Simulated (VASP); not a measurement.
# SrMg (Fm-3m) in VASP: further runs

Runs on SrMg. Level: PBEsol. Tasks: single point, relaxation of cell and atoms.

Everything below comes from runs of VASP 6.6.1. Logs are shortened: lines on timing, memory, paths and dates and some standing lists are left out, and cuts for length are marked.

## 1. Starting point

It takes space group Fm-3m (No. 225, cubic). Conventional cell: a = 6.904 Å, b = 6.904 Å, c = 6.904 Å, α = 90.00°, β = 90.00°, γ = 90.00°. Sr (site symmetry m-3m) has 6 Mg at 3.45 Å as nearest neighbours. Mg (site symmetry m-3m) has 6 Sr at 3.45 Å as nearest neighbours.

The cell comes from a database or a generator and needn't be the stable form of this composition.

## 2. Single point, PBEsol

Input file INCAR:

```
SYSTEM = SrMg
ALGO = Normal
EDIFF = 1E-7
ENCUT = 520
GGA = PS
ISIF = 2
ISMEAR = -1
LASPH = .True.
LCHARG = .False.
LREAL = .False.
LWAVE = .False.
NBANDS = 13
NELM = 60
PREC = Accurate
SIGMA = 0.02
```

Input file KPOINTS:

```
k-points
0
Gamma
  5 5 5
  0 0 0
```

Input file POSCAR:

```
SrMg
1.0
    0.0000000000      3.4520570236      3.4520570236
    3.4520570236      0.0000000000      3.4520570236
    3.4520570236      3.4520570236      0.0000000000
Sr Mg
1 1
Direct
    0.5000000000      0.5000000000      0.5000000000
    0.0000000000      0.0000000000      0.0000000000
```

Potentials or basis: VASP PAW PBE potentials, release 64 (Sr_sv, Mg).

Command:

```sh
> cat potpaw_PBE.64/Sr_sv/POTCAR potpaw_PBE.64/Mg/POTCAR > POTCAR
> mpirun -np 1 vasp_std > vasp.out
```

OUTCAR:

```text
SYSTEM = SrMg
   EDIFF = 1E-7
   ENCUT = 520
   GGA = PS
   ISIF = 2
   ISMEAR = -1
   LASPH = .True.
   LREAL = .False.
   NELM = 60
   PREC = Accurate

 ion  position               nearest neighbor table
   1  0.500  0.500  0.500-   2 3.45   2 3.45   2 3.45   2 3.45   2 3.45   2 3.45
   2  0.000  0.000  0.000-   1 3.45   1 3.45   1 3.45   1 3.45   1 3.45   1 3.45

  LATTYP: Found a face centered cubic cell.
 ALAT       =     6.9041140472

  Lattice vectors:

 A1 = (   0.0000000000,   3.4520570236,   3.4520570236)
 A2 = (   3.4520570236,   0.0000000000,   3.4520570236)
 A3 = (   3.4520570236,   3.4520570236,   0.0000000000)

Analysis of symmetry for initial positions (statically):
=====================================================================
 Subroutine PRICEL returns:
 Original cell was already a primitive cell.

 Routine SETGRP: Setting up the symmetry group for a
 face centered cubic supercell.

 Subroutine GETGRP returns: Found 48 space group operations
 (whereof 48 operations were pure point group operations)
 out of a pool of 48 trial point group operations.

The static configuration has the point symmetry O_h .

Analysis of symmetry for dynamics (positions and initial velocities):
=====================================================================
 Subroutine PRICEL returns:
 Original cell was already a primitive cell.

 Routine SETGRP: Setting up the symmetry group for a
 face centered cubic supercell.

 Subroutine GETGRP returns: Found 48 space group operations
 (whereof 48 operations were pure point group operations)
 out of a pool of 48 trial point group operations.

The dynamic configuration has the point symmetry O_h .

 Subroutine INISYM returns: Found 48 space group operations
 (whereof 48 operations are pure point group operations),
 and found     1 'primitive' translations

----------------------------------------------------------------------------------------

                                     Primitive cell

  volume of cell :      82.2742

  direct lattice vectors                    reciprocal lattice vectors
     0.000000000  3.452057024  3.452057024    -0.144841176  0.144841176  0.144841176
     3.452057024  0.000000000  3.452057024     0.144841176 -0.144841176  0.144841176
     3.452057024  3.452057024  0.000000000     0.144841176  0.144841176 -0.144841176

  length of vectors
     4.881945861  4.881945861  4.881945861     0.250872276  0.250872276  0.250872276

  position of ions in fractional coordinates (direct lattice)
     0.500000000  0.500000000  0.500000000
     0.000000000  0.000000000  0.000000000

  ion indices of the primitive-cell ions
   primitive index   ion index
                 1           1
                 2           2

----------------------------------------------------------------------------------------

 KPOINTS: k-points

Automatic generation of k-mesh.
 Grid dimensions read from file:
 generate k-points for:    5    5    5

 Generating k-lattice:

  Cartesian coordinates                     Fractional coordinates (reciprocal lattice)
    -0.028968235  0.028968235  0.028968235     0.200000000  0.000000000  0.000000000
     0.028968235 -0.028968235  0.028968235     0.000000000  0.200000000  0.000000000
     0.028968235  0.028968235 -0.028968235     0.000000000  0.000000000  0.200000000

  Length of vectors
     0.050174455  0.050174455  0.050174455

  Shift w.r.t. Gamma in fractional coordinates (k-lattice)
     0.000000000  0.000000000  0.000000000

 Subroutine IBZKPT returns following result:
 ===========================================

 Found     10 irreducible k-points:

 Following reciprocal coordinates:
            Coordinates               Weight
  0.000000  0.000000  0.000000      1.000000
  0.200000  0.000000  0.000000      8.000000
  0.400000  0.000000  0.000000      8.000000
  0.200000  0.200000  0.000000      6.000000
  0.400000  0.200000  0.000000     24.000000
 -0.400000  0.200000  0.000000     24.000000
 -0.200000  0.200000  0.000000     12.000000
  0.400000  0.400000  0.000000      6.000000
 -0.400000  0.400000  0.000000     12.000000
 -0.400000  0.400000  0.200000     24.000000
   k-points           NKPTS =     10   k-points in BZ     NKDIM =     10   number of bands    NBANDS=     13
   number of dos      NEDOS =    301   number of ions     NIONS =      2
   total plane-waves  NPLWV =  46656
   dimension x,y,z NGX =    36 NGY =   36 NGZ =   36
   dimension x,y,z NGXF=    72 NGYF=   72 NGZF=   72
   ions per type =               1   1
   NGX,Y,Z   is equivalent  to a cutoff of  12.26, 12.26, 12.26 a.u.
   NGXF,Y,Z  is equivalent  to a cutoff of  24.52, 24.52, 24.52 a.u.
 SYSTEM =  SrMg
   PREC   = accura    normal or accurate (medium, high low for compatibility)
   ISTART =      0    job   : 0-new  1-cont  2-samecut
   ICHARG =      2    charge: 1-file 2-atom 10-const
   ISPIN  =      1    spin polarized calculation?
   LNONCOLLINEAR =      F non collinear calculations
   LSORBIT =      F    spin-orbit coupling
   LASPH  =      T    aspherical Exc in radial PAW
   ENCUT  =  520.0 eV  38.22 Ry    6.18 a.u.   9.08  9.08  9.08*2*pi/ulx,y,z
   NELM   =     60;   NELMIN=  2; NELMDL= -5     # of ELM steps
   EDIFF  = 0.1E-06   stopping-criterion for ELM
   LREAL  =      F    real-space projection
   EDIFFG = 0.1E-05   stopping-criterion for IOM
   NSW    =      0    number of steps for IOM
   IBRION =     -1    ionic relax: 0-MD 1-quasi-New 2-CG
   NFREE  =      0    steps in history (QN), initial steepest desc. (CG)
   ISIF   =      2    stress and relaxation
   ISYM   =      2    0-nonsym 1-usesym 2-fastsym
   POTIM  = 0.5000    time-step for ionic-motion
   TEBEG  =    0.0;   TEEND  =   0.0 temperature during run
   PSTRESS=    0.0 pullay stress
   NELECT =      12.0000    total number of electrons
   NUPDOWN=      -1.0000    fix difference up-down
   EMIN   =  10.00;   EMAX   =-10.00  energy-range for DOS
   EFERMI =   0.00;   METHOD = LEGACY
   ISMEAR =    -1;   SIGMA  =   0.02  broadening in eV -4-tet -1-fermi 0-gaus
   EFERMI_NEDOS =   21; number of points for ismear=-14 and -15
   IALGO  =     38    algorithm
   IMIX   =      4    mixing-type and parameters
     AMIX     =   0.40;   BMIX     =  1.00
     AMIX_MAG =   1.60;   BMIX_MAG =  1.00
  volume/ion in A,a.u.               =      41.14       277.61
  Fermi-wavevector in a.u.,A,eV,Ry     =   0.861749  1.628469 10.103833  0.742611
  Thomas-Fermi vector in A             =   1.979448
   LORBIT       =      0    0 simple, 1 ext, 2 COOP (PROOUT), +10 PAW based schemes
   GGA     = PS    functional components
   LHFCALC =     F    Hartree Fock is set to
   AEXX    =    0.0000 exact exchange contribution
   IVDW    =     0    specifies the selected vdW correction
   LEPSILON=     F    determine dielectric tensor
   LRPA    =     F    only Hartree local field effects (RPA)
 non-spin polarized calculation
  energy-cutoff  :      520.00
  volume of cell :       82.27
 maximum number of plane-waves:      2229
   NGX = 19   NGY = 19   NGZ = 19

 number of electron      12.0000000 magnetization

 Free energy of the ion-electron system (eV)
  ---------------------------------------------------
  ext. energy  EPLUGINS =         0.00000000
  ---------------------------------------------------
  free energy    TOTEN  =        -3.07866584 eV

  energy without entropy =       -3.07357708  energy(sigma->0) =       -3.07612146

 E-fermi :   1.2534     XC(G=0):  -7.6195

 val. band max:        1.2431639804   @ k =  -0.4000   0.4000   0.2000
 cond. band min:       1.5138179981   @ k =  -0.2000   0.2000   0.0000
 fundamental gap:      0.2706540177
 Fermi energy:         1.2533901049

 k-point     1 :       0.0000    0.0000    0.0000
  band No.  band energies     occupation
      1     -34.8461      2.00000
      2     -16.8413      2.00000
      3     -16.8413      2.00000
      4     -16.8413      2.00000
      5      -3.1899      2.00000
      6       3.2745      0.00000
      7       3.2745      0.00000
      8       3.2745      0.00000
      9       3.9919      0.00000
     10       3.9919      0.00000
     11       5.2225      0.00000
     12       5.2225      0.00000
     13       5.2225      0.00000

 k-point     2 :       0.2000    0.0000    0.0000
  band No.  band energies     occupation
      1     -34.8454      2.00000
      2     -16.8607      2.00000
      3     -16.8439      2.00000
      4     -16.8439      2.00000
      5      -2.7569      2.00000
      6       2.1360      0.00000
      7       2.9773      0.00000
      8       2.9773      0.00000
      9       3.8722      0.00000
     10       3.8722      0.00000
     11       4.8168      0.00000
     12       6.4702      0.00000
     13       6.4702      0.00000

 k-point     3 :       0.4000    0.0000    0.0000
  band No.  band energies     occupation
      1     -34.8442      2.00000
      2     -16.8918      2.00000
      3     -16.8482      2.00000
      4     -16.8482      2.00000
      5      -1.5628      2.00000
      6       0.2299      2.00000
      7       2.3807      0.00000
      8       2.3807      0.00000
      9       4.8747      0.00000
     10       4.8747      0.00000
     11       4.8852      0.00000
     12       6.0697      0.00000
     13       6.9318      0.00000
[... 81 lines left out ...]
 k-point     9 :      -0.4000    0.4000    0.0000
  band No.  band energies     occupation
      1     -34.8433      2.00000
      2     -16.8862      2.00000
      3     -16.8700      2.00000
      4     -16.8589      2.00000
      5      -0.8678      2.00000
      6       0.7994      2.00000
      7       1.0854      1.99955
      8       2.8215      0.00000
      9       3.0510      0.00000
     10       5.1281      0.00000
     11       5.4470      0.00000
     12       5.5399      0.00000
     13       5.8175      0.00000

 k-point    10 :      -0.4000    0.4000    0.2000
  band No.  band energies     occupation
      1     -34.8435      2.00000
      2     -16.8826      2.00000
      3     -16.8699      2.00000
      4     -16.8583      2.00000
      5      -0.9419      2.00000
      6       0.7160      2.00000
      7       1.2432      1.25023
      8       2.0685      0.00000
      9       4.3436      0.00000
     10       4.4207      0.00000
     11       5.3939      0.00000
     12       5.8722      0.00000
     13       6.4313      0.00000

------------------------ aborting loop because EDIFF is reached ----------------------------------------

  FORCE on cell =-STRESS in cart. coord.  units (eV):
  Direction    XX          YY          ZZ          XY          YZ          ZX
  --------------------------------------------------------------------------------------
  -------------------------------------------------------------------------------------
  Total        0.0161477      0.0161477      0.0161477     -0.0000000     -0.0000000      0.0000000
  in kB        0.3144545      0.3144545      0.3144545     -0.0000000     -0.0000000      0.0000000
  external PRESSURE =       0.3144545 kB  Pullay stress =       0.0000000 kB

 VOLUME and BASIS-vectors are now :
 -----------------------------------------------------------------------------
  energy-cutoff  :      520.00
  volume of cell :       82.27
      direct lattice vectors                 reciprocal lattice vectors
     0.000000000  3.452057024  3.452057024    -0.144841176  0.144841176  0.144841176
     3.452057024  0.000000000  3.452057024     0.144841176 -0.144841176  0.144841176
     3.452057024  3.452057024  0.000000000     0.144841176  0.144841176 -0.144841176

 POSITION                                       TOTAL-FORCE (eV/Angst)
 -----------------------------------------------------------------------------------
      3.45206      3.45206      3.45206         0.000000     -0.000000      0.000000
      0.00000      0.00000      0.00000         0.000000      0.000000     -0.000000
 -----------------------------------------------------------------------------------
    total drift:                                0.000000      0.000000      0.000000

  FREE ENERGIE OF THE ION-ELECTRON SYSTEM (eV)
  ---------------------------------------------------
  free  energy   TOTEN  =        -3.0786658409 eV

  energy  without entropy=       -3.0735770849  energy(sigma->0) =       -3.07612146
```

Wall time 8.9 s (1 thread of Intel Xeon Platinum 8375C at 2.90GHz (Ice Lake), shared host); peak memory 0.2 GiB.

Results:

```yaml
Free_energy: -3.0787 eV
Pressure: 0.0 GPa
Band_gap_on_the_k_mesh: none (metal or under the smearing width)
```

Caveat: the PAW data sets were made with another functional, which shifts forces and pressure a little.

## 3. Relaxation of cell and atoms, PBEsol

This run uses another cell than the first one, of 42.86 Å³/atom, 1.042 times its volume.

Input file INCAR:

```
SYSTEM = SrMg
ALGO = Normal
EDIFF = 1E-7
EDIFFG = -0.02
ENCUT = 600
GGA = PS
IBRION = 2
ISIF = 3
ISMEAR = -1
LASPH = .True.
LCHARG = .False.
LREAL = .False.
LWAVE = .False.
NELM = 100
NSW = 60
PREC = Accurate
SIGMA = 0.02
```

KPOINTS is that of step 2.

Input file POSCAR:

```
SrMg
1.0
    0.0000000000      3.4995140000      3.4995140000
    3.4995140000      0.0000000000      3.4995140000
    3.4995140000      3.4995140000      0.0000000000
Sr Mg
1 1
Direct
    0.5000000000      0.5000000000      0.5000000000
    0.0000000000      0.0000000000      0.0000000000
```

Potentials or basis: VASP PAW PBE potentials, release 64 (Sr_sv, Mg).

Command:

```sh
> cat potpaw_PBE.64/Sr_sv/POTCAR potpaw_PBE.64/Mg/POTCAR > POTCAR
> mpirun -np 1 vasp_std > vasp.out
```

OUTCAR:

```text
SYSTEM = SrMg
   EDIFF = 1E-7
   EDIFFG = -0.02
   ENCUT = 600
   GGA = PS
   IBRION = 2
   ISIF = 3
   ISMEAR = -1
   LASPH = .True.
   LREAL = .False.
   NELM = 100
   NSW = 60
   PREC = Accurate

 ion  position               nearest neighbor table
   1  0.500  0.500  0.500-   2 3.50   2 3.50   2 3.50   2 3.50   2 3.50   2 3.50
   2  0.000  0.000  0.000-   1 3.50   1 3.50   1 3.50   1 3.50   1 3.50   1 3.50

  LATTYP: Found a face centered cubic cell.
 ALAT       =     6.9990280000

  Lattice vectors:

 A1 = (   0.0000000000,   3.4995140000,   3.4995140000)
 A2 = (   3.4995140000,   0.0000000000,   3.4995140000)
 A3 = (   3.4995140000,   3.4995140000,   0.0000000000)

Analysis of symmetry for initial positions (statically):
=====================================================================
[... 166 lines left out ...]
  Total       -0.3168154     -0.3168154     -0.3168154     -0.0000000      0.0000000      0.0000000
  in kB       -5.9219356     -5.9219356     -5.9219356     -0.0000000      0.0000000      0.0000000
  external PRESSURE =      -5.9219356 kB  Pullay stress =       0.0000000 kB
[... 59 lines left out ...]
--------------------------------------- Ionic step        3  -------------------------------------------

 number of electron      12.0000000 magnetization

 Free energy of the ion-electron system (eV)
  ---------------------------------------------------
  ext. energy  EPLUGINS =         0.00000000
  ---------------------------------------------------
  free energy    TOTEN  =        -3.07863997 eV

  energy without entropy =       -3.07355127  energy(sigma->0) =       -3.07609562

 E-fermi :   1.2450     XC(G=0):  -7.6114

 val. band max:        1.2347707177   @ k =  -0.4000   0.4000   0.2000
 cond. band min:       1.5031689106   @ k =  -0.2000   0.2000   0.0000
 fundamental gap:      0.2683981929
 Fermi energy:         1.2449967351

 k-point     1 :       0.0000    0.0000    0.0000
  band No.  band energies     occupation
      1     -34.8617      2.00000
      2     -16.8566      2.00000
      3     -16.8566      2.00000
      4     -16.8566      2.00000
      5      -3.1935      2.00000
      6       3.2644      0.00000
      7       3.2644      0.00000
      8       3.2644      0.00000
      9       3.9793      0.00000
     10       3.9793      0.00000
[... 144 lines left out ...]
  FREE ENERGIE OF THE ION-ELECTRON SYSTEM (eV)
  ---------------------------------------------------
  free  energy   TOTEN  =        -3.0786399731 eV

  energy  without entropy=       -3.0735512737  energy(sigma->0) =       -3.07609562

 reached required accuracy - stopping structural energy minimisation
```

OSZICAR:

```text
N       E                     dE             d eps       ncg     rms          rms(c)
DAV:   1     0.506405266466E+02    0.50641E+02   -0.58201E+03   200   0.107E+03
DAV:   2     0.775756553639E+00   -0.49865E+02   -0.49247E+02   216   0.179E+02
DAV:   3    -0.291513980560E+01   -0.36909E+01   -0.36770E+01   362   0.444E+01
[... 28 lines left out ...]
DAV:   5    -0.307864057504E+01   -0.22024E-03   -0.16463E-03   304   0.230E-01    0.252E-02
DAV:   6    -0.307864196336E+01   -0.13883E-05   -0.25465E-05   226   0.401E-02    0.167E-02
DAV:   7    -0.307864024706E+01    0.17163E-05   -0.46358E-06   330   0.164E-02    0.240E-03
DAV:   8    -0.307864006605E+01    0.18101E-06   -0.25825E-07   182   0.493E-03    0.117E-03
DAV:   9    -0.307863997315E+01    0.92902E-07   -0.32356E-08   118   0.166E-03
   3 F= -.30786400E+01 E0= -.30760956E+01  d E =-.626733E-02
```

It took 31 s on 1 thread of Intel Xeon Platinum 8375C at 2.90GHz (Ice Lake), shared host; peak memory 0.23 GiB.

Results:

| Item | Value |
| --- | --- |
| Free energy | -3.0786 eV |
| Relaxed volume | 41.25 Å³/atom |
| Relaxed cell | a = 4.886 Å, b = 4.886 Å, c = 4.886 Å, α = 60.00°, β = 60.00°, γ = 60.00° |
| Space group after relaxing (to 0.05 Å) | Fm-3m (No. 225) |
| Energy gained by relaxing | 3.1 meV/atom |
| Ionic steps | 3 |
| Pressure after relaxing | 0.0 GPa |
| Band gap on the k mesh | none (metal or under the smearing width) |

Step by step:
| step | energy change (eV) | largest force (eV/Å) | pressure (GPa) | volume (Å³) |
| --- | --- | --- | --- | --- |
| 1 | 0.0000 | 0.0000 | -0.59 | 85.71 |
| 2 | -0.0052 | 0.0000 | -0.25 | 83.76 |
| 3 | -0.0063 | 0.0000 | -0.01 | 82.49 |

Final structure:
```
CELL_PARAMETERS angstrom
0.00000 3.45510 3.45510
3.45510 0.00000 3.45510
3.45510 3.45510 0.00000
ATOMIC_POSITIONS crystal
Sr 0.50000 0.50000 0.50000
Mg 0.00000 0.00000 0.00000
```

Levels at points of the mesh, in eV from the Fermi level:
| k point | band 2 | band 3 | band 4 | band 5 | band 6 | band 7 | band 8 | band 9 | band 10 |
| --- | --- | --- | --- | --- | --- | --- | --- | --- | --- |
| (0.00, 0.00, 0.00) | -18.10 | -18.10 | -18.10 | -4.44 | 2.02 | 2.02 | 2.02 | 2.73 | 2.73 |

Caveat: the PAW data sets were made with another functional, which shifts forces and pressure a little.
